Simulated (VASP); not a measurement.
# MgCd3 in VASP: further runs, part 2 of 2

VASP 6.6.1.

### Step 3. Relaxation of the atoms, PBEsol

Contents of INCAR:

```
  PREC = Accurate
  ENCUT = 520
  EDIFF = 1E-6
  ISMEAR = 1
  SIGMA = 0.1
  LREAL = False
  LASPH = True
  NELM = 60
  ALGO = Normal
  ISIF = 2
  LWAVE = False
  LCHARG = False
  GGA = PS
  IBRION = 2
  NSW = 80
  EDIFFG = -0.01
```

Contents of KPOINTS:

```
Automatic mesh
0
Gamma
  4 4 4
```

Contents of POSCAR:

```
MgCd3
1.0
    4.3949820000      0.0000000000      0.0000000000
    0.0000000000      4.3949820000      0.0000000000
    0.0000000000      0.0000000000      4.3949820000
Mg Cd
1 3
Selective dynamics
Direct
    0.0000000000      0.0000000000      0.0000000000  T T T
    0.5068260000      0.4931740000      0.0068260000  T T T
    0.5000000000      0.0000000000      0.5000000000  F F F
    0.0000000000      0.5000000000      0.5000000000  T T T
```

Potentials or basis: VASP PAW PBE potentials, release 64 (Mg, Cd).

Started as:

```
cat potpaw_PBE.64/Mg/POTCAR potpaw_PBE.64/Cd/POTCAR > POTCAR
mpirun -np 1 vasp_std > vasp.out
```

OUTCAR:

```text
PREC = Accurate
   ENCUT = 520
   EDIFF = 1E-6
   ISMEAR = 1
   LREAL = False
   LASPH = True
   NELM = 60
   ISIF = 2
   GGA = PS
   IBRION = 2
   NSW = 80
   EDIFFG = -0.01

 ion  position               nearest neighbor table
   1  0.000  0.000  0.000-   2 3.07   3 3.11   4 3.11   3 3.11   4 3.11   4 3.11   4 3.11   3 3.11
                             3 3.11   2 3.11   2 3.11   2 3.15
   2  0.507  0.493  0.007-   1 3.07   3 3.07   4 3.07   3 3.11   1 3.11   3 3.11   4 3.11   1 3.11
                             4 3.11   3 3.15   1 3.15   4 3.15
   3  0.500  0.000  0.500-   2 3.07   1 3.11   4 3.11   1 3.11   4 3.11   1 3.11   4 3.11   1 3.11
                             4 3.11   2 3.11   2 3.11   2 3.15
   4  0.000  0.500  0.500-   2 3.07   1 3.11   3 3.11   1 3.11   1 3.11   3 3.11   1 3.11   3 3.11
                             3 3.11   2 3.11   2 3.11   2 3.15

  LATTYP: Found a simple cubic cell.
 ALAT       =     4.3949820000

[... 473 lines left out ...]

  energy without entropy =       -5.68007394  energy(sigma->0) =       -5.68620012

 E-fermi :   2.8741     XC(G=0): -10.6791

 val. band max:        2.8737616363   @ k =   0.0000   0.2500   0.0000
 cond. band min:       3.1605411239   @ k =   0.5000   0.5000   0.5000
 fundamental gap:      0.2867794876
 Fermi energy:         2.8740810024

 k-point     1 :       0.0000    0.0000    0.0000
  band No.  band energies     occupation
      1      -6.8032      2.00000
      2      -6.6506      2.00000
      3      -6.6506      2.00000
      4      -6.6506      2.00000
      5      -6.4062      2.00000
      6      -6.4062      2.00000
[... 613 lines left out ...]
     22       5.3917      0.00000
     23       8.7367      0.00000

 [... further k-points ...]

------------------------ aborting loop because EDIFF is reached ----------------------------------------

  FORCE on cell =-STRESS in cart. coord.  units (eV):
  Direction    XX          YY          ZZ          XY          YZ          ZX
  --------------------------------------------------------------------------------------
  -------------------------------------------------------------------------------------
  Total       -0.6324699     -0.6329420     -0.6326407     -0.0001463      0.0000261     -0.0000459
  in kB      -11.9365587    -11.9454694    -11.9397830     -0.0027615      0.0004924     -0.0008663
  external PRESSURE =     -11.9406037 kB  Pullay stress =       0.0000000 kB
[... 19 lines left out ...]
  FREE ENERGIE OF THE ION-ELECTRON SYSTEM (eV)
  ---------------------------------------------------
  free  energy   TOTEN  =        -5.6892632085 eV

  energy  without entropy=       -5.6800739427  energy(sigma->0) =       -5.68620012

 reached required accuracy - stopping structural energy minimisation
```

OSZICAR:

```text
N       E                     dE             d eps       ncg     rms          rms(c)
DAV:   1     0.274005526096E+03    0.27401E+03   -0.19762E+04  1680   0.158E+03
DAV:   2     0.216226737323E+01   -0.27184E+03   -0.26557E+03  1705   0.403E+02
DAV:   3    -0.600568391877E+01   -0.81680E+01   -0.81346E+01  1831   0.795E+01
[... 50 lines left out ...]
DAV:   1    -0.568880884473E+01    0.25404E-03   -0.13055E+00  1656   0.756E+00    0.612E-02
DAV:   2    -0.568928227098E+01   -0.47343E-03   -0.49298E-03  1887   0.519E-01    0.313E-02
DAV:   3    -0.568927242940E+01    0.98416E-05   -0.34534E-05  1768   0.425E-02    0.236E-02
DAV:   4    -0.568926388152E+01    0.85479E-05   -0.17628E-05  1929   0.247E-02    0.680E-03
DAV:   5    -0.568926320848E+01    0.67304E-06   -0.41454E-06  1830   0.121E-02
   8 F= -.56892632E+01 E0= -.56862001E+01  d E =-.415388E-03
```

CONTCAR:

```text
MgCd3
   1.00000000000000
     4.3949819999999997    0.0000000000000000    0.0000000000000000
     0.0000000000000000    4.3949819999999997    0.0000000000000000
     0.0000000000000000    0.0000000000000000    4.3949819999999997
  Mg              Cd
     1     3
Selective dynamics
Direct
     0.0014304513658631    0.9988205479503750    0.0014188105986658   T   T   T
     0.5023838536537152    0.4992549982840950    0.0003840187436670   T   T   T
     0.5000000000000000    0.0000000000000000    0.5000000000000000   F   F   F
     0.0013558017040616    0.4990679267987295    0.5013551786936891   T   T   T

  0.00000000E+00  0.00000000E+00  0.00000000E+00
  0.00000000E+00  0.00000000E+00  0.00000000E+00
  0.00000000E+00  0.00000000E+00  0.00000000E+00
  0.00000000E+00  0.00000000E+00  0.00000000E+00
```

Run time: 3.6 min. Hardware: 1 thread of Intel Xeon Platinum 8259CL at 2.50GHz (Skylake/Cascade Lake), shared host; peak memory 0.24 GiB.

Results:

```yaml
Free_energy: -5.6893 eV
Energy_gained_by_relaxing: 0.9 meV/atom
Ionic_steps: 8
Pressure_after_relaxing: -1.2 GPa
Band_gap_on_the_k_mesh: zero (bands 19 and 20 overlap by 3.30 eV)
```

Step by step:
```
step  energy change (eV)  largest force on free atoms (eV/Å)  pressure (GPa)
   1              0.0000                              0.1418           -1.18
   2             -0.0013                              0.1162           -1.18
   3             -0.0031                              0.0301           -1.19
   4             -0.0032                              0.0250           -1.19
   5             -0.0033                              0.0201           -1.19
   6             -0.0035                              0.0127           -1.19
   7             -0.0034                              0.0260           -1.19
   8             -0.0036                              0.0099           -1.19
```

Final structure:
```yaml
crystal:
  lattice:
    - [4.39498, 0.00000, 0.00000]
    - [0.00000, 4.39498, 0.00000]
    - [0.00000, 0.00000, 4.39498]
  atoms:
    - { symbol: Mg, position: [0.00143, 0.99882, 0.00142] }
    - { symbol: Cd, position: [0.50238, 0.49926, 0.00038] }
    - { symbol: Cd, position: [0.50000, 0.00000, 0.50000] }
    - { symbol: Cd, position: [0.00136, 0.49907, 0.50136] }
```

Caveat: the PAW data sets were made with another functional, which shifts forces and pressure a little.

The gap in the log of VASP goes by the Fermi energy; the results here count the filled bands.